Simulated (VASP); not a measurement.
## Ta3W: single point with r2SCAN

Ta3W:

```xyz
4
Lattice="0.0000 3.2672 3.2672 3.2672 0.0000 3.2672 3.2672 3.2672 0.0000" Properties=species:S:1:pos:R:3 pbc="T T T"
Ta    1.6336    1.6336    1.6336
Ta    4.9008    4.9008    4.9008
Ta    3.2672    3.2672    3.2672
W     0.0000    0.0000    0.0000
```

```yaml
Program: VASP 6.6.1
Task: single point
Functional: r2SCAN
Potentials_or_basis: VASP PAW PBE potentials, release 64 (Ta_pv, W_sv)
Cutoff: 520 eV
k_mesh: 6 × 6 × 6
Occupations: gaussian, width 0.1 eV
Spin: no spin polarisation
Dipole_correction: no
Further_INCAR_settings: ALGO = Normal; EDIFF = 1e-07; NBANDS = 32
```

- Pressure: -0.1 GPa

Levels at points of the mesh, in eV from the Fermi level:
```csv
k point,band 19,band 20,band 21,band 22,band 23,band 24,band 25,band 26,band 27,band 28
"(0.00, 0.00, 0.00)",-1.70,-1.48,-1.48,-1.48,0.56,0.56,0.56,3.85,3.85,5.11
"(0.50, 0.00, 0.00)",-1.93,-1.93,-1.58,-1.53,-1.53,-1.11,-1.11,3.81,3.81,4.28
"(0.50, 0.50, 0.00)",-1.92,-1.37,-0.96,0.88,0.88,1.26,1.26,1.54,1.54,2.69
```

Run time: 3.8 min on 1 thread of Intel Xeon 6975P-C, with other jobs on the host, peak memory 0.23 GiB.

Caveat: the PAW data sets were made with another functional, which shifts forces and pressure a little; spin-orbit coupling is left out, which moves the levels of the heavy elements.
